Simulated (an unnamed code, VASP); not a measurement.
## GaAs in two plane-wave programs

Aim: how closely do two programs agree when they are given the same cell, functional and k mesh?

Program: the unnamed code. Level of theory: plane waves, with VASP 6.6.1 beside it; single point at r2SCAN and relaxation of cell and atoms at r2SCAN. Results are calculated unless marked as measured.

## (1) Set-up

Symmetry: F-43m, No. 216, cubic system. The conventional cell has a = 5.654 Å, b = 5.654 Å, c = 5.654 Å, α = 90.00°, β = 90.00°, γ = 90.00°. Nearest to Ga lie 4 As at 2.45 Å. Nearest to As lie 4 Ga at 2.45 Å. Farther neighbours are not listed.

## (2) the unnamed code: single point, r2SCAN

The unnamed code runs on its default PAW (the set named soft_2) files.

With cell and atoms fixed, the geometry can't cause a difference; cores, projectors, grids and the points listed under the comparison can.

input.yaml

```yaml
crystal:
  lattice:
    - [5.6537, 0.0, 0.0]
    - [0.0, 5.6537, 0.0]
    - [0.0, 0.0, 5.6537]
  atoms:
    - { symbol: Ga, position: [0.0, 0.0, 0.0] }
    - { symbol: Ga, position: [0.0, 0.5, 0.5] }
    - { symbol: Ga, position: [0.5, 0.0, 0.5] }
    - { symbol: Ga, position: [0.5, 0.5, 0.0] }
    - { symbol: As, position: [0.25, 0.25, 0.75] }
    - { symbol: As, position: [0.25, 0.75, 0.25] }
    - { symbol: As, position: [0.75, 0.75, 0.75] }
    - { symbol: As, position: [0.75, 0.25, 0.25] }
hamiltonian:
  xc: r2scan
  pseudopotentials: { kind: paw }
kpoints:
  mp_grid: { grid: [4, 4, 4] }
scf:
  occupations: { method: fermi_dirac, width: 0.05 }
  n_extra_bands: 6
output:
  forces: true
  stress: true
  eigenvalues: true
```

The run is started by

```bash
dft run input.yaml --threads 4 --pin off --max-ram 9216MiB --backend cpu --events-out ev --progress --plain --runs-dir out
```

Numbers of over 12 decimals in the logs are rounded to 6 here.

The log of the run:

```text
scf.n_extra_bands = 6 over 56 filled bands (N_el = 112.0): the run solves 62 bands
Engine: dft, aarch64-unknown-linux-gnu
Pseudopotentials: kind: paw
Pseudopotential: Ga, paw, valence charge 13, recommended cutoff 500 eV (meta_gga), Ga.paw
Pseudopotential: As, paw, valence charge 15, recommended cutoff 500 eV (meta_gga), As.paw
Functional definition: r2SCAN
  parameter k0 = 0.174
  parameter k1 = 0.065
  parameter a1 = 4.9479
  exchange = r2scan_x(k0 = k0, k1 = k1, a1 = a1)
  correlation = r2scan_c
Crystal: 8 atoms, lattice volume = 180.717 Å³
Basis set: ecut = 500 eV, 4625 PW (Γ), exchange–correlation on 180×180×180 points (64 copies of the dense FFT grid, shifted against one another)
Bands: 62, of which v1, the nominal top of the filled ones, is band 56 counted from 1 (55 counted from 0)
Symmetry: 96 space group operations
Space group: F-43m (ITA 216), of the structure as read, at distance tolerance 5.7e-5 Å
k-points: 10 of 64 (time reversal used)
Non-local potential: Ga, projectors of the file, l = 0: 2, l = 1: 2, l = 2: 3, l = 3: 1
Non-local potential: As, projectors of the file, l = 0: 2, l = 1: 2, l = 2: 3, l = 3: 1
PAW form: soft (Blöchl's): semilocal exchange-correlation on the pseudo side does not see the compensation charge
PAW frozen core: Ga, regenerated for the run's functional (the file was generated under x = pbe(κ = 0.804, μ = 0.219515), c = pbe(β = 0.066725))
PAW frozen core: As, regenerated for the run's functional (the file was generated under x = pbe(κ = 0.804, μ = 0.219515), c = pbe(β = 0.066725))
PAW one-centre angular grid: Ga, 590 points (default); XC on 160 Gauss nodes
PAW one-centre angular grid: As, 590 points (default); XC on 160 Gauss nodes
Initial density: superposition of atomic densities (neutral atoms: chi_scale 0, normalization atom), corrected by the library's trained network
Initial wavefunctions: pseudopotential atomic-orbital guess
Functional: x = r2scan, c = r2scan; τ floored in thin density (d = 2e-4 eV/Å³)
SCF iter   1: F=—  HF=-34622.974940 eV  |F-HF|=—  |Δ(HF+E_count)|=         —  Δρ=8.06e-3  dr2=4.40e-2  dr2_τ=1.77e-2  ethr=1.77e-3  ⟨swp⟩=5.8  Hψ=2141  notcnv=0
preconditioner: auto → Resta (q_TF=auto, 2.519 Å⁻¹)  ε∞=3.7  [insulator: Δε(μ)=0.949 eV  Ē_g=14.276 eV  σ=0.050 eV  W_gap=1.00  n_scr=56 (ndim 8)  ℏωp=23.4 eV  f_vac=0.088  D(μ)=0.00/eV (n_scr^D=0)  ε∞_Penn≈3.7]
SCF iter   2: F=—  HF=-34623.012278 eV  |F-HF|=—  |Δ(HF+E_count)|=   3.73e-2  Δρ=2.02e-3  dr2=4.55e-3  dr2_τ=1.56e-4  ethr=3.93e-5  ⟨swp⟩=2.0  Hψ=1356  notcnv=0  defer=14
SCF iter   3: F=—  HF=-34623.011704 eV  |F-HF|=—  |Δ(HF+E_count)|=   5.73e-4  Δρ=1.80e-3  dr2=2.59e-3  dr2_τ=1.32e-5  ethr=4.06e-6  ⟨swp⟩=2.0  Hψ=885  notcnv=0  defer=14
SCF iter   4: F=—  HF=-34623.012179 eV  |F-HF|=—  |Δ(HF+E_count)|=   4.74e-4  Δρ=2.81e-4  dr2=1.29e-4  dr2_τ=2.55e-6  ethr=2.31e-6  ⟨swp⟩=3.0  Hψ=1214  notcnv=0  defer=14
SCF iter   5: F=—  HF=-34623.012129 eV  |F-HF|=—  |Δ(HF+E_count)|=   4.99e-5  Δρ=1.03e-4  dr2=1.84e-5  dr2_τ=3.81e-7  ethr=1.15e-7  ⟨swp⟩=2.0  Hψ=1166  notcnv=0  defer=14
SCF iter   6: F=—  HF=-34623.012103 eV  |F-HF|=—  |Δ(HF+E_count)|=   2.58e-5  Δρ=3.78e-5  dr2=4.55e-6  dr2_τ=4.22e-8  ethr=1.64e-8  ⟨swp⟩=2.0  Hψ=966  notcnv=0  defer=14
SCF iter   7: F=—  HF=-34623.012104 eV  |F-HF|=—  |Δ(HF+E_count)|=   1.45e-6  Δρ=9.71e-6  dr2=2.93e-7  dr2_τ=1.61e-9  ethr=4.07e-9  ⟨swp⟩=2.0  Hψ=766  notcnv=0  defer=14
SCF iter   8: F=-34623.012104 eV  HF=-34623.012104 eV  |F-HF|=6.18e-10  |Δ(HF+E_count)|=   2.87e-9  Δρ=1.30e-6  dr2=4.90e-9  dr2_τ=3.19e-11  ethr=8.93e-11  ⟨swp⟩=8.2  Hψ=2679  notcnv=0
SCF 1 converged in 8 iterations: F = -34623.012104 eV  dr2 = 4.90e-9
  greatest PAW one-centre occupation: 0.999 electrons in one spin orbital (limit 2), on the As atom at site 7 (counted from 0), in its partial waves of l = 2
SCF converged after 8 iterations
Free energy (F): -34623.012104 eV
Harris-Foulkes:  -34623.012104 eV  (|F-HF|=6.18e-10)
Internal energy: -34623.012102 eV  (E = F + TS)
E sigma→0 (E₀):  -34623.012103 eV
Entropy (-TS):   -0.000002 eV (-0.000 meV/atom)
Fermi energy:    8.473872 eV
--- Per-component energies (eV) ---
  E_band       = -1324.362891
  E_kinetic    = 874.487278
  E_local      = -15676.978948  (includes V_loc(G=0)·N_el)
  E_nonlocal   = -971.565877
  E_hartree    = 7909.001500
  E_xc         = -546.581002
  E_vxc        = -575.858243  (∫ρ·V_xc dr)
  E_paw        = -15408.021834  (= ΣΔE_a)
  E_vpaw       = -822.502693  (= ΣTr[D̂ρ^β])
  E_aug_tail   = -0.000163  (compensation charges beyond the density's cutoff)
  E_vtau       = 30.058844  (kinetic-family band-sum trace: ∫τ·v_τ [+ j·A + Jᵃ·Aᵃ] dr)
  E_ewald      = -10794.911146
  E_core_change = -8.441910  (= ΣΔE_core)
  E_smearing   = -0.000002  (= −TS)
  E_closure    = 0.000000  (closes the sum)
  Σ components = -34623.012104   (vs F -34623.012104, Δ=0.00e0)
--- Forces (eV/Å), atoms counted from 1 ---
  atom   1  Ga     0.00000000    -0.00000000     0.00000000
  atom   2  Ga     0.00000000    -0.00000000     0.00000000
  atom   3  Ga     0.00000000    -0.00000000    -0.00000000
  atom   4  Ga     0.00000000    -0.00000000    -0.00000000
  atom   5  As    -0.00000000     0.00000000     0.00000000
  atom   6  As    -0.00000000     0.00000000    -0.00000000
  atom   7  As    -0.00000000     0.00000000     0.00000000
  atom   8  As    -0.00000000     0.00000000    -0.00000000
  max |Σ_I F_I| component: 2.06e-16 eV/Å
--- Stress (GPa, compression-positive) ---
        0.486605      -0.000000       0.000000
        0.000000       0.486605      -0.000000
        0.000000      -0.000000       0.486605
  P = ⅓ Tr σ = 0.4866 GPa (4.866 kbar)
--- Band table (eV; the first three rows and the last of 10) ---
  k-point 0: bands = [... 52 lower, 5.1620, 7.9383, 7.9383, 7.9383, 8.9540, 9.7013, 9.7013, 9.7013, ... 2 higher]
  k-point 1: bands = [... 52 lower, 5.4300, 6.0301, 7.2637, 7.2637, 9.6909, 10.5641, 10.6627, 10.8198, ... 2 higher]
  k-point 2: bands = [... 52 lower, 6.1921, 6.1921, 6.1921, 6.1921, 10.2167, 10.2167, 11.6051, 11.6051, ... 2 higher]
  k-point 9: bands = [... 52 lower, 6.7534, 6.7534, 6.7534, 6.7534, 9.3122, 9.3122, 9.3122, 9.3122, ... 2 higher]
```

Wall time 11 s (4 threads of Arm Neoverse N1, shared host); peak memory 0.88 GiB; 41 s of CPU time.

The run ends at a pressure of 0.49 GPa.

## (3) VASP: single point, r2SCAN

The same cell, functional, mesh and smearing now go to VASP, with its own data sets and cutoff.

Lines of VASP's logs that name or quote its potential files are left out.

run.py

```python
import numpy as np
from ase.calculators.vasp import Vasp
from ase.io import read
from ase.dft.bandgap import bandgap

atoms = read('GaAs.cif')

calc = Vasp(
    xc='r2scan',
    pp='PBE',
    prec='Accurate',
    encut=400,
    ediff=1e-06,
    nelm=100,
    ismear=-1,
    sigma=0.05,
    lreal=False,
    algo='Normal',
    lasph=True,
    nbands=44,
    lorbit=11,
    lwave=False,
    lcharg=False,
    kpar=2,
    isif=2,
    pp_version='64',
    setups={'Ga': '_d', 'As': ''},
    kpts=(4, 4, 4),
    gamma=True,
    txt='vasp.out',
)
atoms.calc = calc

print("energy (eV):", round(atoms.get_potential_energy(), 6))
print("Fermi level (eV):", round(calc.get_fermi_level(), 4))
print("forces (eV/A):")
print(np.round(atoms.get_forces(), 4))
print("stress (GPa, Voigt, tension positive):", np.round(atoms.get_stress() * 160.21766, 3))
gap, p1, p2 = bandgap(calc, direct=False)
print("gap on the mesh (eV):", round(gap, 4))
```

GaAs.cif

```cif
data_GaAs
_cell_length_a 5.65370000
_cell_length_b 5.65370000
_cell_length_c 5.65370000
_cell_angle_alpha 90.00000000
_cell_angle_beta 90.00000000
_cell_angle_gamma 90.00000000
_space_group_name_H-M_alt 'F-43m'
_space_group_name_Hall 'F -4 2 3'
_space_group_IT_number 216
loop_
_space_group_symop_operation_xyz
'x,y,z'
'y,-x,-z'
'-x,-y,z'
'-y,x,-z'
'x,-y,-z'
'y,x,z'
'-x,y,-z'
'-y,-x,z'
'z,x,y'
'-z,y,-x'
'z,-x,-y'
'-z,-y,x'
'-z,x,-y'
'z,y,x'
'-z,-x,y'
'z,-y,-x'
'y,z,x'
'-x,-z,y'
'-y,z,-x'
'x,-z,-y'
'-y,-z,x'
'x,z,y'
'y,-z,-x'
'-x,z,-y'
'x,y+1/2,z+1/2'
'y,-x+1/2,-z+1/2'
'-x,-y+1/2,z+1/2'
'-y,x+1/2,-z+1/2'
'x,-y+1/2,-z+1/2'
'y,x+1/2,z+1/2'
'-x,y+1/2,-z+1/2'
'-y,-x+1/2,z+1/2'
'z,x+1/2,y+1/2'
'-z,y+1/2,-x+1/2'
'z,-x+1/2,-y+1/2'
'-z,-y+1/2,x+1/2'
'-z,x+1/2,-y+1/2'
'z,y+1/2,x+1/2'
'-z,-x+1/2,y+1/2'
'z,-y+1/2,-x+1/2'
'y,z+1/2,x+1/2'
'-x,-z+1/2,y+1/2'
'-y,z+1/2,-x+1/2'
'x,-z+1/2,-y+1/2'
'-y,-z+1/2,x+1/2'
'x,z+1/2,y+1/2'
'y,-z+1/2,-x+1/2'
'-x,z+1/2,-y+1/2'
'x+1/2,y,z+1/2'
'y+1/2,-x,-z+1/2'
'-x+1/2,-y,z+1/2'
'-y+1/2,x,-z+1/2'
'x+1/2,-y,-z+1/2'
'y+1/2,x,z+1/2'
'-x+1/2,y,-z+1/2'
'-y+1/2,-x,z+1/2'
'z+1/2,x,y+1/2'
'-z+1/2,y,-x+1/2'
'z+1/2,-x,-y+1/2'
'-z+1/2,-y,x+1/2'
'-z+1/2,x,-y+1/2'
'z+1/2,y,x+1/2'
'-z+1/2,-x,y+1/2'
'z+1/2,-y,-x+1/2'
'y+1/2,z,x+1/2'
'-x+1/2,-z,y+1/2'
'-y+1/2,z,-x+1/2'
'x+1/2,-z,-y+1/2'
'-y+1/2,-z,x+1/2'
'x+1/2,z,y+1/2'
'y+1/2,-z,-x+1/2'
'-x+1/2,z,-y+1/2'
'x+1/2,y+1/2,z'
'y+1/2,-x+1/2,-z'
'-x+1/2,-y+1/2,z'
'-y+1/2,x+1/2,-z'
'x+1/2,-y+1/2,-z'
'y+1/2,x+1/2,z'
'-x+1/2,y+1/2,-z'
'-y+1/2,-x+1/2,z'
'z+1/2,x+1/2,y'
'-z+1/2,y+1/2,-x'
'z+1/2,-x+1/2,-y'
'-z+1/2,-y+1/2,x'
'-z+1/2,x+1/2,-y'
'z+1/2,y+1/2,x'
'-z+1/2,-x+1/2,y'
'z+1/2,-y+1/2,-x'
'y+1/2,z+1/2,x'
'-x+1/2,-z+1/2,y'
'-y+1/2,z+1/2,-x'
'x+1/2,-z+1/2,-y'
'-y+1/2,-z+1/2,x'
'x+1/2,z+1/2,y'
'y+1/2,-z+1/2,-x'
'-x+1/2,z+1/2,-y'
loop_
_atom_site_label
_atom_site_type_symbol
_atom_site_symmetry_multiplicity
_atom_site_Wyckoff_symbol
_atom_site_fract_x
_atom_site_fract_y
_atom_site_fract_z
_atom_site_occupancy
Ga1 Ga 4 a 0.0000000000 0.0000000000 0.0000000000 1
As1 As 4 d 0.2500000000 0.2500000000 0.7500000000 1
```

The projector-augmented-wave data sets are Ga_d and As (PBE family, release 64).

The run is started by

```bash
export ASE_VASP_COMMAND="mpirun -np 2 vasp_std"
python run.py
```

The log of the run:

```text
energy (eV): -108.197407
Fermi level (eV): 4.2053
forces (eV/A):
[[-0. -0.  0.]
 [-0.  0. -0.]
 [-0.  0. -0.]
 [-0. -0. -0.]
 [ 0.  0.  0.]
 [ 0. -0.  0.]
 [ 0. -0.  0.]
 [ 0.  0.  0.]]
stress (GPa, Voigt, tension positive): [-0.369 -0.369 -0.369  0.    -0.    -0.   ]
gap on the mesh (eV): 0.9959
```

Hardware: 2 MPI ranks of Intel Xeon Platinum 8488C (Sapphire Rapids), shared host.

The INCAR that ASE wrote:

```
ENCUT = 400.000000
SIGMA = 0.050000
EDIFF = 1.00e-06
ALGO = Normal
METAGGA = R2SCAN
PREC = Accurate
ISIF = 2
ISMEAR = -1
KPAR = 2
LORBIT = 11
NBANDS = 44
NELM = 100
LASPH = .TRUE.
LCHARG = .FALSE.
LWAVE = .FALSE.
LREAL = .FALSE.
```

The KPOINTS that ASE wrote:

```
KPOINTS created by Atomic Simulation Environment
0
Gamma
4 4 4
0 0 0
```

From OUTCAR (step 3):

```text
ion  position               nearest neighbor table
   1  0.000  0.000  0.000-   5 2.45   6 2.45   7 2.45   8 2.45
   2  0.000  0.500  0.500-   5 2.45   6 2.45   7 2.45   8 2.45
   3  0.500  0.000  0.500-   5 2.45   6 2.45   7 2.45   8 2.45
   4  0.500  0.500  0.000-   5 2.45   6 2.45   7 2.45   8 2.45
   5  0.250  0.250  0.750-   1 2.45   2 2.45   3 2.45   4 2.45
   6  0.250  0.750  0.250-   1 2.45   2 2.45   3 2.45   4 2.45
   7  0.750  0.750  0.750-   1 2.45   2 2.45   3 2.45   4 2.45
   8  0.750  0.250  0.250-   1 2.45   2 2.45   3 2.45   4 2.45

  LATTYP: Found a simple cubic cell.
 ALAT       =     5.6537000000

 Subroutine GETGRP returns: Found 24 space group operations
 (whereof 24 operations were pure point group operations)

The static configuration has the point symmetry T_d .

 Found     10 irreducible k-points:

   k-points           NKPTS =     10   k-points in BZ     NKDIM =     10   number of bands    NBANDS=     44

   dimension x,y,z NGX =    40 NGY =   40 NGZ =   40
   dimension x,y,z NGXF=    80 NGYF=   80 NGZF=   80

   ENCUT  =  400.0 eV  29.40 Ry    5.42 a.u.   9.22  9.22  9.22*2*pi/ulx,y,z

   NELECT =      72.0000    total number of electrons

 k-points in reciprocal lattice and weights: KPOINTS created by Atomic Simulation Env
   0.00000000  0.00000000  0.00000000       0.016
   0.25000000  0.00000000  0.00000000       0.094
   0.50000000  0.00000000  0.00000000       0.047
   0.25000000  0.25000000  0.00000000       0.188
   0.50000000  0.25000000  0.00000000       0.188
   0.50000000  0.50000000  0.00000000       0.047
   0.25000000  0.25000000  0.25000000       0.125
   0.50000000  0.25000000  0.25000000       0.188
   0.50000000  0.50000000  0.25000000       0.094
   0.50000000  0.50000000  0.50000000       0.016

 average (electrostatic) potential at core
       1 -71.2542       2 -71.2542       3 -71.2542       4 -71.2542       5 -54.9134
       6 -54.9134       7 -54.9134       8 -54.9134

 E-fermi :   4.2053

 k-point     1 :       0.0000    0.0000    0.0000
  band No.  band energies     occupation
    ...
     32       0.9038      2.00000
     33       0.9038      2.00000
     34       3.6796      1.99995
     35       3.6796      1.99995
     36       3.6796      1.99995
     37       4.6755      0.00016
     38       5.4367      0.00000
     39       5.4367      0.00000
     40       5.4367      0.00000
     41       5.6283      0.00000
    ...

 k-point     2 :       0.2500    0.0000    0.0000
  band No.  band energies     occupation
    ...
     32       1.1717      2.00000
     33       1.1717      2.00000
     34       1.7650      2.00000
     35       3.0049      2.00000
     36       3.0049      2.00000
     37       5.4253      0.00000
     38       6.2982      0.00000
     39       6.3917      0.00000
     40       6.5549      0.00000
     41       6.5549      0.00000
    ...

 k-point     3 :       0.5000    0.0000    0.0000
  band No.  band energies     occupation
    ...
     32       0.2452      2.00000
     33       1.9334      2.00000
     34       1.9334      2.00000
     35       1.9334      2.00000
     36       1.9334      2.00000
     37       5.9503      0.00000
     38       5.9503      0.00000
     39       7.3364      0.00000
     40       7.3364      0.00000
     41       8.6993      0.00000
    ...

  Total        0.4162341      0.4162341      0.4162341      0.0000000      0.0000000      0.0000000
  in kB        3.6902009      3.6902009      3.6902009      0.0000000      0.0000000      0.0000000
  external PRESSURE =       3.6902009 kB  Pullay stress =       0.0000000 kB

  energy-cutoff  :      400.00
  volume of cell :      180.72
      direct lattice vectors                 reciprocal lattice vectors
     5.653700000  0.000000000  0.000000000     0.176875321  0.000000000  0.000000000
     0.000000000  5.653700000  0.000000000     0.000000000  0.176875321  0.000000000
     0.000000000  0.000000000  5.653700000     0.000000000  0.000000000  0.176875321

 POSITION                                       TOTAL-FORCE (eV/Angst)
 -----------------------------------------------------------------------------------
      0.00000      0.00000      0.00000        -0.000000     -0.000000      0.000000
      0.00000      2.82685      2.82685        -0.000000      0.000000     -0.000000
      2.82685      0.00000      2.82685        -0.000000      0.000000     -0.000000
      2.82685      2.82685      0.00000        -0.000000     -0.000000     -0.000000
      1.41342      1.41342      4.24027         0.000000      0.000000      0.000000
      1.41342      4.24027      1.41342         0.000000     -0.000000      0.000000
      4.24027      4.24027      4.24027         0.000000     -0.000000      0.000000
      4.24027      1.41342      1.41342         0.000000      0.000000      0.000000
 -----------------------------------------------------------------------------------
    total drift:                               -0.000000     -0.000000     -0.000000

  FREE ENERGIE OF THE ION-ELECTRON SYSTEM (eV)
  ---------------------------------------------------
  free  energy   TOTEN  =      -108.1974083410 eV

  energy  without entropy=     -108.1974055032  energy(sigma->0) =     -108.19740692

 total charge
# of ion       s       p       d       tot
------------------------------------------
    1        0.847   0.796   9.999  11.642
    2        0.847   0.796   9.999  11.642
    3        0.847   0.796   9.999  11.642
    4        0.847   0.796   9.999  11.642
    5        1.203   1.641   0.032   2.876
    6        1.203   1.641   0.032   2.876
    7        1.203   1.641   0.032   2.876
    8        1.203   1.641   0.032   2.876
--------------------------------------------------
tot          8.200   9.748  40.125  58.073

[... 3 further parts left out ...]
```

[end of part 1 of 2]

[Lines on the potential files, build, host, timing and source positions are cut from VASP's logs without a mark.]

[Logs are printed without paths, hosts, clocks, repeated set-up lines and the standing remarks that a program may print on its own settings, such as how far it seeks lower states.]

[Hosts, paths, dates, database ids (printed as entryN), source tags and the programs' standing remarks are cut or masked in the printed files.]
